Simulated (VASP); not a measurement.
# CaZn5 (P6/mmm) in VASP: a series of runs, part 2 of 2

VASP 6.6.1. Earlier steps stand in the parts before.

## Step 3: Single point, PBEsol (strained)

Input file INCAR:

```
SYSTEM = CaZn5
PREC     = Accurate       ! precision mode
ENCUT    = 520            ! plane-wave cutoff, eV
EDIFF    = 1E-7           ! SCF threshold, eV
ISMEAR   = 0              ! smearing method
SIGMA    = 0.1            ! smearing width, eV
LREAL    = .False.        ! projectors in reciprocal space
LASPH    = .True.         ! aspherical terms in the spheres
NELM     = 80             ! most SCF steps
ALGO     = Fast           ! electronic algorithm
ISIF     = 2              ! what is computed and relaxed
LWAVE    = .False.        ! write WAVECAR
LCHARG   = .False.        ! write CHGCAR
GGA      = PS             ! functional
NBANDS   = 44             ! bands
```

Input file KPOINTS:

```
Automatic mesh
0
Gamma
  9 9 8
  0 0 0
```

Input file POSCAR:

```
CaZn5
1.0
    5.4511551700      0.0000000000      0.0000000000
   -2.7255775850      4.7208388572      0.0000000000
    0.0000000000      0.0000000000      4.0567072892
Ca Zn
1 5
Direct
    0.0000000000      0.0000000000      0.0000000000
    0.5000000000      0.0000000000      0.5000000000
    0.5000000000      0.5000000000      0.5000000000
    0.0000000000      0.5000000000      0.5000000000
    0.3333333333      0.6666666667      0.0000000000
    0.6666666667      0.3333333333      0.0000000000
```

Potentials or basis: VASP PAW PBE potentials, release 64 (Ca_sv, Zn).

Launch:

```bash
$ cat potpaw_PBE.64/Ca_sv/POTCAR potpaw_PBE.64/Zn/POTCAR > POTCAR
$ mpirun -np 1 vasp_std > vasp.out
```

OUTCAR:

```text
SYSTEM = CaZn5
   PREC = Accurate
   ENCUT = 520
   EDIFF = 1E-7
   ISMEAR = 0
   LREAL = .False.
   LASPH = .True.
   NELM = 80
   ISIF = 2
   GGA = PS

 ion  position               nearest neighbor table
   1  0.000  0.000  0.000-
   2  0.500  0.000  0.500-   5 2.57   6 2.57   5 2.57   6 2.57   3 2.73   4 2.73   3 2.73   4 2.73

   3  0.500  0.500  0.500-   5 2.57   6 2.57   5 2.57   6 2.57   4 2.73   4 2.73   2 2.73   2 2.73

   4  0.000  0.500  0.500-   5 2.57   6 2.57   5 2.57   6 2.57   3 2.73   3 2.73   2 2.73   2 2.73

   5  0.333  0.667  0.000-   4 2.57   4 2.57   2 2.57   2 2.57   3 2.57   3 2.57
   6  0.667  0.333  0.000-   4 2.57   4 2.57   2 2.57   2 2.57   3 2.57   3 2.57

  LATTYP: Found a hexagonal cell.
 ALAT       =     5.4511551700
 C/A-ratio  =     0.7441922240

  Lattice vectors:

 A1 = (   5.4511551700,   0.0000000000,   0.0000000000)
 A2 = (  -2.7255775850,   4.7208388572,   0.0000000000)
 A3 = (   0.0000000000,   0.0000000000,   4.0567072892)

Analysis of symmetry for initial positions (statically):
=====================================================================
 Subroutine PRICEL returns:
 Original cell was already a primitive cell.

 Routine SETGRP: Setting up the symmetry group for a
 hexagonal supercell.

 Subroutine GETGRP returns: Found 24 space group operations
 (whereof 24 operations were pure point group operations)
 out of a pool of 24 trial point group operations.

The static configuration has the point symmetry D_6h.

Analysis of symmetry for dynamics (positions and initial velocities):
=====================================================================
 Subroutine PRICEL returns:
 Original cell was already a primitive cell.

 Routine SETGRP: Setting up the symmetry group for a
 hexagonal supercell.

[... 125 lines left out ...]
   EMIN   =  10.00;   EMAX   =-10.00  energy-range for DOS
   EFERMI =   0.00;   METHOD = LEGACY
   ISMEAR =     0;   SIGMA  =   0.10  broadening in eV -4-tet -1-fermi 0-gaus
   EFERMI_NEDOS =   21; number of points for ismear=-14 and -15
   IALGO  =     68    algorithm
   IMIX   =      4    mixing-type and parameters
     AMIX     =   0.40;   BMIX     =  1.00
     AMIX_MAG =   1.60;   BMIX_MAG =  1.00
  volume/ion in A,a.u.               =      17.40       117.42
  Fermi-wavevector in a.u.,A,eV,Ry     =   1.432893  2.707775 27.935236  2.053182
  Thomas-Fermi vector in A             =   2.552471
   LORBIT       =      0    0 simple, 1 ext, 2 COOP (PROOUT), +10 PAW based schemes
   GGA     = PS    functional components
   LHFCALC =     F    Hartree Fock is set to
   AEXX    =    0.0000 exact exchange contribution
   IVDW    =     0    specifies the selected vdW correction
   LEPSILON=     F    determine dielectric tensor
   LRPA    =     F    only Hartree local field effects (RPA)
 non-spin polarized calculation
 RMM-DIIS sequential band-by-band and
 Gauss-broadening in eV      SIGMA  =   0.10
  energy-cutoff  :      520.00
  volume of cell :      104.40
 maximum number of plane-waves:      2838
 NGX is ok and might be reduce to    42
   NGX = 21   NGY = 21   NGZ = 15

 number of electron      70.0000003 magnetization

 Free energy of the ion-electron system (eV)
  ---------------------------------------------------
  ext. energy  EPLUGINS =         0.00000000
  ---------------------------------------------------
  free energy    TOTEN  =       -11.40916042 eV

  energy without entropy =      -11.39788317  energy(sigma->0) =      -11.40352179

 E-fermi :   2.8034     XC(G=0): -10.9772

 val. band max:        2.7994519516   @ k =   0.1111   0.1111   0.2500
 cond. band min:       2.8163146154   @ k =   0.4444   0.1111   0.5000
 fundamental gap:      0.0168626638
 Fermi energy:         2.8033819521

 k-point     1 :       0.0000    0.0000    0.0000
  band No.  band energies     occupation
      1     -37.9048      2.00000
      2     -19.0314      2.00000
      3     -19.0314      2.00000
      4     -18.9822      2.00000
      5      -6.8720      2.00000
      6      -5.3779      2.00000
[... 1117 lines left out ...]
     43       7.5625      0.00000
     44       8.1545      0.00000

 [... further k-points ...]
[... 5 lines left out ...]
  --------------------------------------------------------------------------------------
  -------------------------------------------------------------------------------------
  Total       -1.7036851     -1.7036851      0.1961846      0.0000000      0.0000000      0.0000000
  in kB      -26.1467983    -26.1467983      3.0108842      0.0000000      0.0000000      0.0000000
  external PRESSURE =     -16.4275708 kB  Pullay stress =       0.0000000 kB

 VOLUME and BASIS-vectors are now :
 -----------------------------------------------------------------------------
  energy-cutoff  :      520.00
  volume of cell :      104.40
      direct lattice vectors                 reciprocal lattice vectors
     5.451155170  0.000000000  0.000000000     0.183447355  0.105913380  0.000000000
    -2.725577585  4.720838857  0.000000000     0.000000000  0.211826760  0.000000000
     0.000000000  0.000000000  4.056707289     0.000000000  0.000000000  0.246505338

 POSITION                                       TOTAL-FORCE (eV/Angst)
 -----------------------------------------------------------------------------------
      0.00000      0.00000      0.00000        -0.000000      0.000000      0.000000
      2.72558      0.00000      2.02835        -0.000000      0.000000      0.000000
      1.36279      2.36042      2.02835        -0.000000      0.000000      0.000000
     -1.36279      2.36042      2.02835        -0.000000      0.000000      0.000000
     -0.00000      3.14723      0.00000         0.000000      0.000000      0.000000
      2.72558      1.57361      0.00000        -0.000000      0.000000     -0.000000
 -----------------------------------------------------------------------------------
    total drift:                               -0.000000      0.000000      0.000000

  FREE ENERGIE OF THE ION-ELECTRON SYSTEM (eV)
  ---------------------------------------------------
  free  energy   TOTEN  =       -11.4091604211 eV

  energy  without entropy=      -11.3978831660  energy(sigma->0) =      -11.40352179
```

stdout:

```text
[... 40 lines left out ...]
```

Wall time 4.1 min (1 thread of Intel Xeon 6975P-C (Granite Rapids), shared host); peak memory 0.37 GiB.

What came out:

```
Free energy            : -11.4092 eV
Pressure               : -1.6 GPa
Band gap on the k mesh : zero (bands 35 and 36 overlap by 2.12 eV)
```

Levels at points of the mesh, in eV from the Fermi level:
```csv
k point,band 32,band 33,band 34,band 35,band 36,band 37,band 38,band 39
"(0.00, 0.00, 0.00)",-2.48,-2.48,-0.69,-0.59,-0.59,0.53,3.19,3.79
"(0.00, 0.00, 0.50)",-2.41,-1.17,-1.17,-0.13,-0.13,0.16,0.63,0.63
```

Caveat: the cell differs from its parent crystal (strained); the PAW data sets were made with another functional, which shifts forces and pressure a little.

## Step 4: Single point, PBEsol (strained)

Input file INCAR:

```
PREC = Accurate ; ENCUT = 520
EDIFF = 1E-6 ; ISMEAR = 0
SIGMA = 0.1 ; LREAL = False
LASPH = True ; NELM = 80
ALGO = Fast ; ISIF = 2
LWAVE = False ; LCHARG = False
GGA = PS ; NBANDS = 44
```

Input file KPOINTS:

```
regular mesh
0
Gamma
  9 9 8
```

Edit POSCAR of step 3 so:

```diff
@@ -2,5 +2,5 @@
 1.0
-    5.4511551700      0.0000000000      0.0000000000
-   -2.7255775850      4.7208388572      0.0000000000
-    0.0000000000      0.0000000000      4.0567072892
+    5.6002292663      0.0000000000      0.0000000000
+   -2.8001146331      4.8499408116      0.0000000000
+    0.0000000000      0.0000000000      4.0486958837
 Ca Zn
```

Potentials or basis: VASP PAW PBE potentials, release 64 (Ca_sv, Zn).

Launch:

```bash
$ cat potpaw_PBE.64/Ca_sv/POTCAR potpaw_PBE.64/Zn/POTCAR > POTCAR
$ mpirun -np 1 vasp_std > vasp.out
```

OUTCAR:

```text
PREC = Accurate
   ENCUT = 520
   EDIFF = 1E-6
   ISMEAR = 0
   LREAL = False
   LASPH = True
   NELM = 80
   ISIF = 2
   GGA = PS

 ion  position               nearest neighbor table
   1  0.000  0.000  0.000-
   2  0.500  0.000  0.500-   5 2.59   6 2.59   5 2.59   6 2.59   3 2.80   3 2.80   4 2.80   4 2.80

   3  0.500  0.500  0.500-   5 2.59   6 2.59   5 2.59   6 2.59   2 2.80   2 2.80   4 2.80   4 2.80

   4  0.000  0.500  0.500-   5 2.59   6 2.59   5 2.59   6 2.59   2 2.80   2 2.80   3 2.80   3 2.80

   5  0.333  0.667  0.000-   2 2.59   2 2.59   4 2.59   4 2.59   3 2.59   3 2.59
   6  0.667  0.333  0.000-   2 2.59   2 2.59   4 2.59   4 2.59   3 2.59   3 2.59

  LATTYP: Found a hexagonal cell.
 ALAT       =     5.6002292663
 C/A-ratio  =     0.7229518099

  Lattice vectors:

 A1 = (   5.6002292663,   0.0000000000,   0.0000000000)
 A2 = (  -2.8001146331,   4.8499408116,   0.0000000000)
 A3 = (   0.0000000000,   0.0000000000,   4.0486958837)

Analysis of symmetry for initial positions (statically):
=====================================================================
 Subroutine PRICEL returns:
 Original cell was already a primitive cell.

 Routine SETGRP: Setting up the symmetry group for a
 hexagonal supercell.

 Subroutine GETGRP returns: Found 24 space group operations
 (whereof 24 operations were pure point group operations)
 out of a pool of 24 trial point group operations.

The static configuration has the point symmetry D_6h.

Analysis of symmetry for dynamics (positions and initial velocities):
=====================================================================
 Subroutine PRICEL returns:
 Original cell was already a primitive cell.

 Routine SETGRP: Setting up the symmetry group for a
 hexagonal supercell.

 Subroutine GETGRP returns: Found 24 space group operations
 (whereof 24 operations were pure point group operations)
 out of a pool of 24 trial point group operations.

The dynamic configuration has the point symmetry D_6h.

 Subroutine INISYM returns: Found 24 space group operations
 (whereof 24 operations are pure point group operations),
 and found     1 'primitive' translations

----------------------------------------------------------------------------------------

                                     Primitive cell

  volume of cell :     109.9657

  direct lattice vectors                    reciprocal lattice vectors
     5.600229266  0.000000000  0.000000000     0.178564118  0.103094042  0.000000000
    -2.800114633  4.849940812  0.000000000     0.000000000  0.206188083  0.000000000
     0.000000000  0.000000000  4.048695884     0.000000000  0.000000000  0.246993113

  length of vectors
     5.600229266  5.600229266  4.048695884     0.206188083  0.206188083  0.246993113

  position of ions in fractional coordinates (direct lattice)
     0.000000000  0.000000000  0.000000000
     0.500000000  0.000000000  0.500000000
     0.500000000  0.500000000  0.500000000
     0.000000000  0.500000000  0.500000000
     0.333333333  0.666666667  0.000000000
     0.666666667  0.333333333  0.000000000

  ion indices of the primitive-cell ions
   primitive index   ion index
[... 26 lines left out ...]
     0.000000000  0.000000000  0.000000000

 Subroutine IBZKPT returns following result:
 ===========================================

 Found     60 irreducible k-points:

 Following reciprocal coordinates:
            Coordinates               Weight
  0.000000  0.000000  0.000000      1.000000
  0.111111  0.000000  0.000000      6.000000
  0.222222  0.000000  0.000000      6.000000
  0.333333  0.000000  0.000000      6.000000
  0.444444  0.000000  0.000000      6.000000
  0.111111  0.111111  0.000000      6.000000
[... 16 lines left out ...]
  0.333333  0.222222  0.125000     24.000000
  0.333333  0.333333  0.125000      4.000000
 [... further k-points ...]
   k-points           NKPTS =     60   k-points in BZ     NKDIM =     60   number of bands    NBANDS=     44
   number of dos      NEDOS =    301   number of ions     NIONS =      6
   total plane-waves  NPLWV =  52920
   dimension x,y,z NGX =    42 NGY =   42 NGZ =   30
   dimension x,y,z NGXF=    84 NGYF=   84 NGZF=   60
   ions per type =               1   5
   NGX,Y,Z   is equivalent  to a cutoff of  12.47, 12.47, 12.32 a.u.
   NGXF,Y,Z  is equivalent  to a cutoff of  24.94, 24.94, 24.64 a.u.
 SYSTEM =  unknown system
   PREC   = accura    normal or accurate (medium, high low for compatibility)
   ISTART =      0    job   : 0-new  1-cont  2-samecut
   ICHARG =      2    charge: 1-file 2-atom 10-const
   ISPIN  =      1    spin polarized calculation?
   LNONCOLLINEAR =      F non collinear calculations
   LSORBIT =      F    spin-orbit coupling
   LASPH  =      T    aspherical Exc in radial PAW
   ENCUT  =  520.0 eV  38.22 Ry    6.18 a.u.  10.41 10.41  7.53*2*pi/ulx,y,z
   NELM   =     80;   NELMIN=  2; NELMDL= -5     # of ELM steps
   EDIFF  = 0.1E-05   stopping-criterion for ELM
   LREAL  =      F    real-space projection
   EDIFFG = 0.1E-04   stopping-criterion for IOM
   NSW    =      0    number of steps for IOM
   IBRION =     -1    ionic relax: 0-MD 1-quasi-New 2-CG
   NFREE  =      0    steps in history (QN), initial steepest desc. (CG)
   ISIF   =      2    stress and relaxation
   ISYM   =      2    0-nonsym 1-usesym 2-fastsym
   POTIM  = 0.5000    time-step for ionic-motion
   TEBEG  =    0.0;   TEEND  =   0.0 temperature during run
   PSTRESS=    0.0 pullay stress
   NELECT =      70.0000    total number of electrons
   NUPDOWN=      -1.0000    fix difference up-down
   EMIN   =  10.00;   EMAX   =-10.00  energy-range for DOS
   EFERMI =   0.00;   METHOD = LEGACY
   ISMEAR =     0;   SIGMA  =   0.10  broadening in eV -4-tet -1-fermi 0-gaus
   EFERMI_NEDOS =   21; number of points for ismear=-14 and -15
   IALGO  =     68    algorithm
   IMIX   =      4    mixing-type and parameters
     AMIX     =   0.40;   BMIX     =  1.00
     AMIX_MAG =   1.60;   BMIX_MAG =  1.00
  volume/ion in A,a.u.               =      18.33       123.68
  Fermi-wavevector in a.u.,A,eV,Ry     =   1.408278  2.661259 26.983710  1.983247
  Thomas-Fermi vector in A             =   2.530452
   LORBIT       =      0    0 simple, 1 ext, 2 COOP (PROOUT), +10 PAW based schemes
   GGA     = PS    functional components
   LHFCALC =     F    Hartree Fock is set to
   AEXX    =    0.0000 exact exchange contribution
   IVDW    =     0    specifies the selected vdW correction
   LEPSILON=     F    determine dielectric tensor
   LRPA    =     F    only Hartree local field effects (RPA)
 non-spin polarized calculation
 RMM-DIIS sequential band-by-band and
 Gauss-broadening in eV      SIGMA  =   0.10
  energy-cutoff  :      520.00
  volume of cell :      109.97
 maximum number of plane-waves:      2985
 NGX is ok and might be reduce to    42
   NGX = 21   NGY = 21   NGZ = 15

 number of electron      69.9999997 magnetization

 Free energy of the ion-electron system (eV)
  ---------------------------------------------------
  ext. energy  EPLUGINS =         0.00000000
  ---------------------------------------------------
  free energy    TOTEN  =       -11.26058174 eV

  energy without entropy =      -11.25132958  energy(sigma->0) =      -11.25595566

 E-fermi :   2.5253     XC(G=0): -10.7209

 val. band max:        2.5084082340   @ k =   0.4444   0.1111   0.5000
 cond. band min:       2.5279497948   @ k =   0.3333   0.0000   0.3750
 fundamental gap:      0.0195415609
 Fermi energy:         2.5252984233

 k-point     1 :       0.0000    0.0000    0.0000
  band No.  band energies     occupation
      1     -38.4096      2.00000
      2     -19.5109      2.00000
      3     -19.5109      2.00000
      4     -19.4798      2.00000
      5      -6.8580      2.00000
      6      -5.4930      2.00000
[... 1117 lines left out ...]
     43       7.0589      0.00000
     44       7.9327      0.00000

 [... further k-points ...]
[... 5 lines left out ...]
  --------------------------------------------------------------------------------------
  -------------------------------------------------------------------------------------
  Total       -3.7748203     -3.7748203     -0.8956723     -0.0000000      0.0000000     -0.0000000
  in kB      -54.9983256    -54.9983256    -13.0497538     -0.0000000      0.0000000     -0.0000000
  external PRESSURE =     -41.0154683 kB  Pullay stress =       0.0000000 kB

 VOLUME and BASIS-vectors are now :
 -----------------------------------------------------------------------------
  energy-cutoff  :      520.00
  volume of cell :      109.97
      direct lattice vectors                 reciprocal lattice vectors
     5.600229266  0.000000000  0.000000000     0.178564118  0.103094042  0.000000000
    -2.800114633  4.849940812  0.000000000     0.000000000  0.206188083  0.000000000
     0.000000000  0.000000000  4.048695884     0.000000000  0.000000000  0.246993113

 POSITION                                       TOTAL-FORCE (eV/Angst)
 -----------------------------------------------------------------------------------
      0.00000      0.00000      0.00000         0.000000      0.000000      0.000000
      2.80011      0.00000      2.02435         0.000000      0.000000      0.000000
      1.40006      2.42497      2.02435         0.000000      0.000000      0.000000
     -1.40006      2.42497      2.02435         0.000000      0.000000      0.000000
     -0.00000      3.23329      0.00000        -0.000000      0.000000      0.000000
      2.80011      1.61665      0.00000         0.000000     -0.000000     -0.000000
 -----------------------------------------------------------------------------------
    total drift:                               -0.000000      0.000000      0.000000

  FREE ENERGIE OF THE ION-ELECTRON SYSTEM (eV)
  ---------------------------------------------------
  free  energy   TOTEN  =       -11.2605817388 eV

  energy  without entropy=      -11.2513295830  energy(sigma->0) =      -11.25595566
```

stdout:

```text
POSCAR found type information on POSCAR CaZn
 POSCAR found :  2 types and       6 ions
 scaLAPACK will be used
 -----------------------------------------------------------------------------
|                                                                             |
|                                                                             |
|     You enforced a specific xc type in the INCAR file but a different       |
|     I HOPE YOU KNOW WHAT YOU ARE DOING!                                     |
|                                                                             |
 -----------------------------------------------------------------------------

 LDA part: xc-table for (Slater+PW92), standard interpolation
 POSCAR, INCAR and KPOINTS ok, starting setup
 FFT: planning ... GRIDC
 FFT: planning ... GRID_SOFT
 FFT: planning ... GRID
 WAVECAR not read
 entering main loop
WARNING in EDDRMM: call to ZHEGV failed, returncode =   8  4     34
WARNING in EDDRMM: call to ZHEGV failed, returncode =   6  3     31
WARNING in EDDRMM: call to ZHEGV failed, returncode =   8  4     30
WARNING in EDDRMM: call to ZHEGV failed, returncode =   6  3     34
WARNING in EDDRMM: call to ZHEGV failed, returncode =   6  3      9
WARNING in EDDRMM: call to ZHEGV failed, returncode =   6  3     14
WARNING in EDDRMM: call to ZHEGV failed, returncode =   6  3     23
WARNING in EDDRMM: call to ZHEGV failed, returncode =   8  4      7
```

Wall time 3.2 min (1 thread of Intel Xeon 6975P-C (Granite Rapids), shared host); peak memory 0.38 GiB.

What came out:

```yaml
Free_energy: -11.2606 eV
Pressure: -4.1 GPa
Band_gap_on_the_k_mesh: zero (bands 35 and 36 overlap by 1.94 eV)
```

Caveat: the cell differs from its parent crystal (strained); the cell stands under tension; the PAW data sets were made with another functional, which shifts forces and pressure a little.

## Step 5: Overview

```csv
cell,further INCAR settings,gap on the mesh (eV),pressure (GPa)
"a = 5.333, b = 5.333, c = 4.152 Å, angles 90.0, 90.0, 120.0°, 6 atoms",ALGO = Fast; EDIFF = 1e-07; NBANDS = 44,none,-0.9
"a = 5.451, b = 5.451, c = 4.057 Å, angles 90.0, 90.0, 120.0°, 6 atoms",ALGO = Fast; EDIFF = 1e-07; NBANDS = 44,none,-1.6
"a = 5.600, b = 5.600, c = 4.049 Å, angles 90.0, 90.0, 120.0°, 6 atoms",ALGO = Fast; EDIFF = 1e-06; NBANDS = 44,none,-4.1
```

Alike in all rows: task single point; level PBEsol; potentials or basis VASP PAW PBE potentials, release 64 (Ca_sv, Zn); no spin polarisation; k mesh 9 × 9 × 8; cutoff (eV) 520; smearing gaussian 0.1 eV.

Caveats: the PAW data sets were made with another functional, which shifts forces and pressure a little; the cell stands under tension (at least some runs).

Total energies depend on the potentials used, so only differences within one code and one set of settings carry meaning.
